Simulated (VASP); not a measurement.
# CrWO4 (Cmmm) in VASP: single point with PBEsol+U

Aim: the single point of CrWO4 with PBEsol+U.

All numbers are computed with VASP 6.6.1; they aren't measurements. Logs are shortened: lines on timing, memory, paths and dates and some standing lists are left out, and cuts for length are marked.

## (1) The cell of the first run

Symmetry: Cmmm, No. 65, orthorhombic system. Conventional cell: a = 6.473 Å, b = 6.708 Å, c = 2.924 Å, α = 90.00°, β = 90.00°, γ = 90.00°. Within 2.6 Å of Cr (site symmetry mmm) lie 6 O at 1.97 to 1.98 Å. W (site symmetry mmm) has 6 O at 1.91 to 2.01 Å within 2.5 Å. O (site symmetry m2m) has 1 Cr at 1.98 Å and 2 W at 2.01 Å within 2.6 Å. Within 2.5 Å of O (site symmetry 2mm) lie 1 W at 1.91 Å and 2 Cr at 1.97 Å.

## (2) Single point, PBEsol+U, collinear spin, antiferromagnetic start

File INCAR:

```
ALGO = Normal
EDIFF = 1E-6
ENCUT = 520
GGA = PS
ISIF = 2
ISMEAR = -1
ISPIN = 2
KPAR = 4
LASPH = True
LCHARG = False
LDAU = True
LDAUJ = 0 0 0
LDAUL = 2 -1 -1
LDAUPRINT = 1
LDAUTYPE = 2
LDAUU = 3.5 0 0
LMAXMIX = 4
LORBIT = 11
LREAL = False
LWAVE = False
MAGMOM = 2.71 -2.71 0 0 -0.03 0.03 -0.03 0.03 -0.04 0.04 -0.04 0.04
NBANDS = 66
NELM = 150
PREC = Accurate
SIGMA = 0.1
```

File KPOINTS:

```
k-points
0
Gamma
  6 3 10
```

File POSCAR:

```
CrWO4
1.0
    3.2363172360     -3.3540971171      0.0000000000
    6.4726344720      6.7081942342      0.0000000000
    0.0000000000      0.0000000000      2.9235175399
Cr W O
2 2 8
Direct
    0.5000000000      0.2500000000      0.5000000000
    0.5000000000      0.7500000000      0.5000000000
    0.0000000000      0.0000000000      0.0000000000
    0.0000000000      0.5000000000      0.0000000000
    0.7953028200      0.1023485850      0.5000000000
    0.7953028200      0.6023485850      0.5000000000
    0.2046971700      0.3976514100      0.5000000000
    0.2046971700      0.8976514100      0.5000000000
    0.7049335500      0.3524667750      0.0000000000
    0.7049335500      0.8524667750      0.0000000000
    0.2950664500      0.1475332250      0.0000000000
    0.2950664500      0.6475332250      0.0000000000
```

Potentials or basis: VASP PAW PBE potentials, release 64 (Cr_pv, W_sv, O).

The run is started by

```bash
cat potpaw_PBE.64/Cr_pv/POTCAR potpaw_PBE.64/W_sv/POTCAR potpaw_PBE.64/O/POTCAR > POTCAR
mpirun -np 4 vasp_std > vasp.out
```

OUTCAR:

```text
EDIFF = 1E-6
   ENCUT = 520
   GGA = PS
   ISIF = 2
   ISMEAR = -1
   ISPIN = 2
   LASPH = True
   LORBIT = 11
   LREAL = False
   NELM = 150
   PREC = Accurate

 ion  position               nearest neighbor table
   1  0.500  0.250  0.500-   9 1.97  11 1.97   9 1.97  11 1.97   5 1.98   7 1.98
   2  0.500  0.750  0.500-  10 1.97  12 1.97  10 1.97  12 1.97   6 1.98   8 1.98
   3  0.000  0.000  0.000-  10 1.91  11 1.91   5 2.01   8 2.01   5 2.01   8 2.01
   4  0.000  0.500  0.000-   9 1.91  12 1.91   6 2.01   7 2.01   6 2.01   7 2.01
   5  0.795  0.102  0.500-   1 1.98   3 2.01   3 2.01
   6  0.795  0.602  0.500-   2 1.98   4 2.01   4 2.01
   7  0.205  0.398  0.500-   1 1.98   4 2.01   4 2.01
   8  0.205  0.898  0.500-   2 1.98   3 2.01   3 2.01
   9  0.705  0.352  0.000-   4 1.91   1 1.97   1 1.97
  10  0.705  0.852  0.000-   3 1.91   2 1.97   2 1.97
  11  0.295  0.148  0.000-   3 1.91   1 1.97   1 1.97
  12  0.295  0.648  0.000-   4 1.91   2 1.97   2 1.97

  LATTYP: Found a simple monoclinic cell.
 ALAT       =     4.6608708117
 B/A-ratio  =     0.6272470656
 C/A-ratio  =     2.0000000000
 COS(beta)  =    -0.0357313727

  Lattice vectors:

 A1 = (   3.2363172360,  -3.3540971171,   0.0000000000)
 A2 = (   0.0000000000,   0.0000000000,  -2.9235175399)
 A3 = (   6.4726344720,   6.7081942342,   0.0000000000)

Analysis of symmetry for initial positions (statically):
=====================================================================
 Subroutine PRICEL returns following result:

  LATTYP: Found a base centered orthorhombic cell.
 ALAT       =     6.4726344720
 B/A-ratio  =     1.0363931817
 C/A-ratio  =     0.4516735114
[... 12 lines left out ...]
 Subroutine GETGRP returns: Found  4 space group operations
 (whereof  4 operations were pure point group operations)
 out of a pool of  4 trial point group operations.

The static configuration has the point symmetry C_2h.

Analysis of symmetry for dynamics (positions and initial velocities):
=====================================================================
 Subroutine PRICEL returns following result:

  LATTYP: Found a base centered orthorhombic cell.
 ALAT       =     6.4726344720
 B/A-ratio  =     1.0363931817
 C/A-ratio  =     0.4516735114
[... 12 lines left out ...]
 Subroutine GETGRP returns: Found  4 space group operations
 (whereof  4 operations were pure point group operations)
 out of a pool of  4 trial point group operations.

The dynamic configuration has the point symmetry C_2h.

Analysis of structural, dynamic, and magnetic symmetry:
=====================================================================
 Subroutine PRICEL returns following result:

  LATTYP: Found a base centered orthorhombic cell.
 ALAT       =     6.4726344720
 B/A-ratio  =     1.0363931817
 C/A-ratio  =     0.4516735114
[... 12 lines left out ...]
 Subroutine GETGRP returns: Found  4 space group operations
 (whereof  4 operations were pure point group operations)
 out of a pool of  4 trial point group operations.

The overall configuration has the point symmetry C_2h.

 Subroutine INISYM returns: Found  4 space group operations
 (whereof  4 operations are pure point group operations),
 and found     2 'primitive' translations

----------------------------------------------------------------------------------------

[... 192 lines left out ...]
  o =  0.9319  v =  0.0000 -1.0000 -0.0000  0.0017  0.0000  0.0000  0.0000  0.0000  0.0000  0.0000      0.0000  0.0000  0.0000  0.0000  0.0000  0.0000  0.0000  0.0000  0.0000  0.0000
  o =  0.9328  v = -1.0000 -0.0000  0.0026  0.0000 -0.0014  0.0000  0.0000  0.0000  0.0000  0.0000      0.0000  0.0000  0.0000  0.0000  0.0000  0.0000  0.0000  0.0000  0.0000  0.0000
  o =  0.9484  v = -0.0030  0.0000 -0.8640 -0.0000  0.5035  0.0000  0.0000  0.0000  0.0000  0.0000      0.0000  0.0000  0.0000  0.0000  0.0000  0.0000  0.0000  0.0000  0.0000  0.0000

atom =   2  type =  1  l = 2

 onsite density matrix

spin component  1

  0.0514 -0.0000  0.0001  0.0000  0.0001
 -0.0000  0.0492  0.0000 -0.0002 -0.0000
  0.0001  0.0000  0.0939 -0.0000  0.0773
  0.0000 -0.0002 -0.0000  0.2186 -0.0000
  0.0001 -0.0000  0.0773 -0.0000  0.1651

spin component  2

  0.9328  0.0000  0.0000 -0.0000 -0.0001
  0.0000  0.9319 -0.0000 -0.0010  0.0000
  0.0000 -0.0000  0.7962  0.0000 -0.2611
 -0.0000 -0.0010  0.0000  0.3144  0.0000
 -0.0001  0.0000 -0.2611  0.0000  0.5003

 occupancies and eigenvectors

  o =  0.0443  v = -0.0064 -0.0000  0.8420 -0.0000 -0.5394  0.0000  0.0000  0.0000  0.0000  0.0000      0.0000  0.0000  0.0000  0.0000  0.0000  0.0000  0.0000  0.0000  0.0000  0.0000
  o =  0.0492  v =  0.0000  1.0000  0.0000  0.0011 -0.0000  0.0000  0.0000  0.0000  0.0000  0.0000      0.0000  0.0000  0.0000  0.0000  0.0000  0.0000  0.0000  0.0000  0.0000  0.0000
  o =  0.0514  v =  1.0000 -0.0000  0.0050 -0.0000 -0.0040  0.0000  0.0000  0.0000  0.0000  0.0000      0.0000  0.0000  0.0000  0.0000  0.0000  0.0000  0.0000  0.0000  0.0000  0.0000
  o =  0.2146  v =  0.0007  0.0000  0.5394  0.0000  0.8420  0.0000  0.0000  0.0000  0.0000  0.0000      0.0000  0.0000  0.0000  0.0000  0.0000  0.0000  0.0000  0.0000  0.0000  0.0000
  o =  0.2186  v = -0.0000  0.0011  0.0000 -1.0000  0.0000  0.0000  0.0000  0.0000  0.0000  0.0000      0.0000  0.0000  0.0000  0.0000  0.0000  0.0000  0.0000  0.0000  0.0000  0.0000
  o =  0.3144  v =  0.0000  0.0000  0.0000  0.0000  0.0000 -0.0000 -0.0017  0.0000 -1.0000 -0.0000      0.0000  0.0000  0.0000  0.0000  0.0000  0.0000  0.0000  0.0000  0.0000  0.0000
  o =  0.3482  v =  0.0000  0.0000  0.0000  0.0000  0.0000 -0.0001 -0.0000 -0.5035 -0.0000 -0.8640      0.0000  0.0000  0.0000  0.0000  0.0000  0.0000  0.0000  0.0000  0.0000  0.0000
  o =  0.9319  v =  0.0000  0.0000  0.0000  0.0000  0.0000  0.0000 -1.0000 -0.0000  0.0017  0.0000      0.0000  0.0000  0.0000  0.0000  0.0000  0.0000  0.0000  0.0000  0.0000  0.0000
  o =  0.9328  v =  0.0000  0.0000  0.0000  0.0000  0.0000 -1.0000 -0.0000  0.0026  0.0000 -0.0014      0.0000  0.0000  0.0000  0.0000  0.0000  0.0000  0.0000  0.0000  0.0000  0.0000
  o =  0.9484  v =  0.0000  0.0000  0.0000  0.0000  0.0000 -0.0030  0.0000 -0.8640 -0.0000  0.5035      0.0000  0.0000  0.0000  0.0000  0.0000  0.0000  0.0000  0.0000  0.0000  0.0000

 number of electron     100.0000009 magnetization      -0.0000000

 Free energy of the ion-electron system (eV)
  ---------------------------------------------------
  ext. energy  EPLUGINS =         0.00000000
  ---------------------------------------------------
  free energy    TOTEN  =      -110.07635323 eV

  energy without entropy =     -109.98130161  energy(sigma->0) =     -110.02882742

 E-fermi :   6.9752     XC(G=0): -11.9934

 val. band max:        6.9734521253   @ k =   0.3333   0.3333   0.1000
 cond. band min:       7.0108848819   @ k =   0.5000   0.3333   0.2000
 fundamental gap:      0.0374327566
 Fermi energy:         6.9751600826

 spin component 1

 k-point     1 :       0.0000    0.0000    0.0000
  band No.  band energies     occupation
      1     -69.3578      1.00000
      2     -69.3577      1.00000
      3     -38.2436      1.00000
      4     -38.2105      1.00000
      5     -38.2083      1.00000
      6     -35.2598      1.00000
[... 3113 lines left out ...]
     61      10.8417      0.00000
     62      10.9398      0.00000

 [... further k-points ...]

 [bands above 62 left out]

------------------------ aborting loop because EDIFF is reached ----------------------------------------

  FORCE on cell =-STRESS in cart. coord.  units (eV):
  Direction    XX          YY          ZZ          XY          YZ          ZX
  --------------------------------------------------------------------------------------
  -------------------------------------------------------------------------------------
  Total        0.3527990      1.0954718     -0.1811308      0.0228786      0.0000000      0.0000000
  in kB        4.4529265     13.8267265     -2.2861798      0.2887664      0.0000000      0.0000000
  external PRESSURE =       5.3311577 kB  Pullay stress =       0.0000000 kB

 VOLUME and BASIS-vectors are now :
 -----------------------------------------------------------------------------
  energy-cutoff  :      520.00
  volume of cell :      126.94
      direct lattice vectors                 reciprocal lattice vectors
     3.236317236 -3.354097117  0.000000000     0.154496597 -0.149071414  0.000000000
     6.472634472  6.708194234  0.000000000     0.077248299  0.074535707  0.000000000
     0.000000000  0.000000000  2.923517540     0.000000000  0.000000000  0.342053703

 POSITION                                       TOTAL-FORCE (eV/Angst)
 -----------------------------------------------------------------------------------
      3.23632      0.00000      1.46176        -0.000000      0.000000     -0.000000
      6.47263      3.35410      1.46176        -0.000000      0.000000     -0.000000
      0.00000      0.00000      0.00000        -0.000000      0.000000     -0.000000
      3.23632      3.35410      0.00000        -0.000000      0.000000     -0.000000
      3.23632     -1.98095      1.46176        -0.000573     -0.151287     -0.000000
      6.47263      1.37315      1.46176        -0.000573     -0.151287     -0.000000
      3.23632      1.98095      1.46176         0.000573      0.151287     -0.000000
      6.47263      5.33505      1.46176         0.000573      0.151287     -0.000000
      4.56278      0.00000      0.00000         0.181441      0.001570      0.000000
      7.79909      3.35410      0.00000         0.181441      0.001570      0.000000
      1.90986     -0.00000      0.00000        -0.181441     -0.001570     -0.000000
      5.14617      3.35410      0.00000        -0.181441     -0.001570      0.000000
 -----------------------------------------------------------------------------------
    total drift:                                0.000183     -0.000000      0.000000

  FREE ENERGIE OF THE ION-ELECTRON SYSTEM (eV)
  ---------------------------------------------------
  free  energy   TOTEN  =      -110.0763532256 eV

  energy  without entropy=     -109.9813016114  energy(sigma->0) =     -110.02882742

 total charge

# of ion       s       p       d       tot
------------------------------------------
    1        0.295   6.356   4.022  10.673
    2        0.295   6.356   4.022  10.673
    3        2.365   6.474   3.105  11.943
    4        2.365   6.474   3.105  11.943
    5        1.558   3.487   0.000   5.044
    6        1.558   3.487   0.000   5.044
    7        1.558   3.487   0.000   5.044
    8        1.558   3.487   0.000   5.044
    9        1.559   3.511   0.000   5.070
   10        1.559   3.511   0.000   5.070
   11        1.559   3.511   0.000   5.070
   12        1.559   3.511   0.000   5.070
--------------------------------------------------
tot         17.785  53.653  14.252  85.690

 magnetization (x)

# of ion       s       p       d       tot
------------------------------------------
    1        0.018   0.026   2.891   2.935
    2       -0.018  -0.026  -2.891  -2.935
    3        0.000   0.000   0.000   0.000
    4        0.000   0.000   0.000   0.000
    5       -0.003  -0.025   0.000  -0.028
    6        0.003   0.025   0.000   0.028
    7       -0.003  -0.025   0.000  -0.028
    8        0.003   0.025   0.000   0.028
    9       -0.003  -0.032   0.000  -0.036
   10        0.003   0.032   0.000   0.036
   11       -0.003  -0.032   0.000  -0.036
   12        0.003   0.032   0.000   0.036
--------------------------------------------------
tot          0.000   0.000   0.000   0.000
```

Run time: 4.8 min. Hardware: 4 MPI ranks of Intel Xeon Platinum 8488C (Sapphire Rapids), shared host; peak memory 0.77 GiB.

What came out:

| Item | Value |
| --- | --- |
| Free energy | -110.0764 eV |
| Pressure | 0.5 GPa |
| Largest force | 0.181 eV/Å |
| Band gap on the k mesh | zero (filled and empty bands overlap) |
| Net moment | 0.00 μB per cell |
| Site moments | Cr +2.94, -2.94; W +0.00; O -0.03, +0.03, -0.04, +0.04 μB |
| Valence electrons inside the program's atomic spheres | Cr 10.67; W 11.94; O 5.04, 5.07 |

Forces in eV/Å, atoms in the order of the input:
```
Cr   0.000  0.000  0.000
Cr   0.000  0.000  0.000
W    0.000  0.000  0.000
W    0.000  0.000  0.000
O   -0.001 -0.151  0.000
O   -0.001 -0.151  0.000
O    0.001  0.151  0.000
O    0.001  0.151  0.000
O    0.181  0.002  0.000
O    0.181  0.002  0.000
O   -0.181 -0.002  0.000
O   -0.181 -0.002  0.000
```

Eigenvalues of the final occupation matrices:
```
    site  spin  trace               eigenvalues
site 1 d     1   3.48  0.31 0.35 0.93 0.93 0.95
site 1 d     2   0.58  0.04 0.05 0.05 0.21 0.22
site 2 d     1   0.58  0.04 0.05 0.05 0.21 0.22
site 2 d     2   3.48  0.31 0.35 0.93 0.93 0.95
```

Caveat: the PAW data sets were made with another functional, which shifts forces and pressure a little; spin-orbit coupling is left out, which moves the levels of the heavy elements.
